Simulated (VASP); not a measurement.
# MoS2: Mo into a neighbouring Mo vacancy, part 2 of 2

How hard is this move in MoS2: Mo into a neighbouring Mo vacancy? Both ends are relaxed first, then a band of images between them. The start is a cell from a database of measured crystal structures.

VASP 6.6.1; PBE, no spin polarisation; plane waves and PAW (Mo, S).

So far. Step 4 (Relax the start): The run ended after 12 ionic steps, 0.315 eV below its first step, once the forces on the free atoms met EDIFFG = -0.05. Step 5 (Relax the end): The run ended after 29 ionic steps, 0.583 eV below its first step, once the forces on the free atoms met EDIFFG = -0.05.

The database entry behind the starting cell differs from later determinations by our own check (about 0.3 % long), so it need not match the best structure at ambient conditions.

## (6) Nudged elastic band

Images on a straight line between the ends relax across the path, while springs keep them spaced along it.

Contents of INCAR:

```
SYSTEM = Mo7S16
PREC = Normal
ENCUT = 280
EDIFF = 1E-05
NELM = 120
ISMEAR = 0
SIGMA = 0.05
LREAL = Auto
ALGO = Fast
GGA = PE
NBANDS = 92
LASPH = .TRUE.
LWAVE = .FALSE.
LCHARG = .FALSE.
IMAGES = 3
SPRING = -5
IBRION = 1
POTIM = 0.3
NSW = 60
EDIFFG = -0.05
ISYM = 0
ISIF = 0
```

Contents of POSCAR:

```
Mo7S16
1.0
    6.3673263412      0.0000000000      0.0000000000
   -3.1836631706      5.5142663656      0.0000000000
    0.0000000000      0.0000000000     13.7636079834
Mo S
7 16
Direct
    0.3263374413      0.6629872838      0.7496303608
    0.8366434798      0.1737135705      0.7500603058
    0.8362952098      0.6629329797      0.7492714031
    0.1662370397      0.3330251030      0.2500854865
    0.1661701070      0.8329538583      0.2500579409
    0.6662725437      0.3330299265      0.2500350560
    0.6661655813      0.8329496585      0.2500047895
    0.3329050863      0.1663231762      0.3636102265
    0.3329635927      0.6663435213      0.3635930190
    0.8328876521      0.1664467674      0.3635606128
    0.8329203095      0.6662786720      0.3635772388
    0.1795282622      0.3483888220      0.8614122060
    0.1473733270      0.8232330453      0.8629956101
    0.6707832610      0.3215101970      0.8620054600
    0.6667131973      0.8328354322      0.8624105486
    0.3328793821      0.1663577700      0.1366336954
    0.3325903748      0.6661925130      0.1366001767
    0.8328334702      0.1662993150      0.1366037870
    0.8328941463      0.6661970950      0.1365970353
    0.1488424870      0.3231042670      0.6367276839
    0.1791989616      0.8307808723      0.6380006659
    0.6706938114      0.3493113731      0.6374946774
    0.6665839677      0.8343731487      0.6367917917
```

Contents of KPOINTS:

```
Automatic mesh
0
Gamma
2 2 1
0 0 0
```

Contents of 00/POSCAR:

```
Mo7S16
1.0
    6.3673263412      0.0000000000      0.0000000000
   -3.1836631706      5.5142663656      0.0000000000
    0.0000000000      0.0000000000     13.7636079834
Mo S
7 16
Direct
    0.3263374413      0.6629872838      0.7496303608
    0.8366434798      0.1737135705      0.7500603058
    0.8362952098      0.6629329797      0.7492714031
    0.1662370397      0.3330251030      0.2500854865
    0.1661701070      0.8329538583      0.2500579409
    0.6662725437      0.3330299265      0.2500350560
    0.6661655813      0.8329496585      0.2500047895
    0.3329050863      0.1663231762      0.3636102265
    0.3329635927      0.6663435213      0.3635930190
    0.8328876521      0.1664467674      0.3635606128
    0.8329203095      0.6662786720      0.3635772388
    0.1795282622      0.3483888220      0.8614122060
    0.1473733270      0.8232330453      0.8629956101
    0.6707832610      0.3215101970      0.8620054600
    0.6667131973      0.8328354322      0.8624105486
    0.3328793821      0.1663577700      0.1366336954
    0.3325903748      0.6661925130      0.1366001767
    0.8328334702      0.1662993150      0.1366037870
    0.8328941463      0.6661970950      0.1365970353
    0.1488424870      0.3231042670      0.6367276839
    0.1791989616      0.8307808723      0.6380006659
    0.6706938114      0.3493113731      0.6374946774
    0.6665839677      0.8343731487      0.6367917917
```

Contents of 01/POSCAR:

```
Mo7S16
1.0
    6.3673263412      0.0000000000      0.0000000000
   -3.1836631706      5.5142663656      0.0000000000
    0.0000000000      0.0000000000     13.7636079834
Mo S
7 16
Direct
    0.3272167701      0.7875517812      0.7502722958
    0.8353675526      0.1702535570      0.7493488390
    0.8373719367      0.6681849576      0.7493473134
    0.1665764250      0.3330918216      0.2498533858
    0.1665353656      0.8330610700      0.2498244705
    0.6666570546      0.3331441186      0.2497982936
    0.6665558867      0.8330598028      0.2497905391
    0.3333066570      0.1664198969      0.3633461332
    0.3333298163      0.6664837895      0.3633256734
    0.8332442802      0.1665209608      0.3633220024
    0.8332792044      0.6663700438      0.3633647610
    0.1766321563      0.3407188961      0.8614033512
    0.1587186875      0.8214318640      0.8593098329
    0.6715016507      0.3256824988      0.8619680001
    0.6834869535      0.8416739522      0.8656103457
    0.3332392542      0.1664546362      0.1363928170
    0.3330176568      0.6662744828      0.1363639124
    0.8332244600      0.1663785475      0.1363549397
    0.8333001418      0.6664026429      0.1363630970
    0.1483063215      0.3192820278      0.6364198635
    0.1678666469      0.8397131352      0.6347617322
    0.6695798619      0.3464092557      0.6374434113
    0.6544405346      0.8289133743      0.6406622546
```

Contents of 02/POSCAR:

```
Mo7S16
1.0
    6.3673263412      0.0000000000      0.0000000000
   -3.1836631706      5.5142663656      0.0000000000
    0.0000000000      0.0000000000     13.7636079834
Mo S
7 16
Direct
    0.3280960988      0.9121162787      0.7509142309
    0.8340916254      0.1667935436      0.7486373722
    0.8384486635      0.6734369355      0.7494232238
    0.1669158104      0.3331585401      0.2496212850
    0.1669006242      0.8331682817      0.2495910001
    0.6670415654      0.3332583107      0.2495615312
    0.6669461920      0.8331699470      0.2495762888
    0.3337082278      0.1665166176      0.3630820400
    0.3336960400      0.6666240577      0.3630583279
    0.8336009082      0.1665951541      0.3630833920
    0.8336380994      0.6664614155      0.3631522833
    0.1737360505      0.3330489702      0.8613944964
    0.1700640480      0.8196306826      0.8556240558
    0.6722200404      0.3298548006      0.8619305402
    0.7002607096      0.8505124722      0.8688101428
    0.3335991262      0.1665515024      0.1361519386
    0.3334449387      0.6663564525      0.1361276482
    0.8336154498      0.1664577800      0.1361060923
    0.8337061374      0.6666081907      0.1361291587
    0.1477701560      0.3154597886      0.6361120430
    0.1565343323      0.8486453981      0.6315227986
    0.6684659124      0.3435071382      0.6373921452
    0.6422971014      0.8234535999      0.6445327174
```

Contents of 03/POSCAR:

```
Mo7S16
1.0
    6.3673263412      0.0000000000      0.0000000000
   -3.1836631706      5.5142663656      0.0000000000
    0.0000000000      0.0000000000     13.7636079834
Mo S
7 16
Direct
    0.3289754276      1.0366807761      0.7515561659
    0.8328156983      0.1633335302      0.7479259054
    0.8395253904      0.6786889134      0.7494991342
    0.1672551957      0.3332252586      0.2493891842
    0.1672658828      0.8332754934      0.2493575297
    0.6674260763      0.3333725028      0.2493247689
    0.6673364974      0.8332800913      0.2493620384
    0.3341097986      0.1666133383      0.3628179467
    0.3340622637      0.6667643259      0.3627909824
    0.8339575362      0.1666693475      0.3628447815
    0.8339969944      0.6665527872      0.3629398056
    0.1708399446      0.3253790443      0.8613856417
    0.1814094085      0.8178295012      0.8519382786
    0.6729384300      0.3340271025      0.8618930802
    0.7170344658      0.8593509923      0.8720099398
    0.3339589983      0.1666483686      0.1359110602
    0.3338722207      0.6664384223      0.1358913840
    0.8340064397      0.1665370125      0.1358572450
    0.8341121329      0.6668137385      0.1358952204
    0.1472339905      0.3116375495      0.6358042226
    0.1452020176      0.8575776610      0.6282838649
    0.6673519629      0.3406050208      0.6373408791
    0.6301536682      0.8179938255      0.6484031803
```

Contents of 04/POSCAR:

```
Mo7S16
1.0
    6.3673263412      0.0000000000      0.0000000000
   -3.1836631706      5.5142663656      0.0000000000
    0.0000000000      0.0000000000     13.7636079834
Mo S
7 16
Direct
    0.3298547564      1.1612452736      0.7521981009
    0.8315397711      0.1598735167      0.7472144386
    0.8406021172      0.6839408913      0.7495750445
    0.1675945810      0.3332919772      0.2491570835
    0.1676311414      0.8333827051      0.2491240593
    0.6678105872      0.3334866949      0.2490880065
    0.6677268028      0.8333902356      0.2491477880
    0.3345113693      0.1667100590      0.3625538534
    0.3344284873      0.6669045941      0.3625236368
    0.8343141643      0.1667435409      0.3626061711
    0.8343558893      0.6666441590      0.3627273278
    0.1679438387      0.3177091184      0.8613767869
    0.1927547690      0.8160283199      0.8482525014
    0.6736568197      0.3381994043      0.8618556203
    0.7338082220      0.8681895123      0.8752097369
    0.3343188704      0.1667452348      0.1356701818
    0.3342995027      0.6665203920      0.1356551197
    0.8343974295      0.1666162450      0.1356083977
    0.8345181284      0.6670192864      0.1356612821
    0.1466978250      0.3078153103      0.6354964022
    0.1338697029      0.8665099239      0.6250449312
    0.6662380134      0.3377029034      0.6372896130
    0.6180102351      0.8125340511      0.6522736432
```

The projector-augmented-wave data sets are Mo and S (PBE family, release 64).

Started as:

```console
> mpirun -np 3 vasp_std
```

It took 18 min on 3 MPI ranks of Intel Xeon 6975P-C (Granite Rapids), shared host; peak memory 0.65 GiB.

The band used up its steps before its forces met the threshold, so no barrier is taken from it.

## (7) Outcome

| Quantity | Value |
| --- | --- |
| result | none |

The session ends without its result: «nudged elastic band» used up its steps.

[Lines on the potential files, build, host, timing and source positions are cut from VASP's logs without a mark.]

[Logs are printed without paths, hosts, clocks, repeated set-up lines and the standing remarks that a program may print on its own settings, such as how far it seeks lower states.]

[Hosts, paths, dates, database ids (printed as entryN), source tags and the programs' standing remarks are cut or masked in the printed files.]

[Runs that stopped without an error message from VASP are left out.]
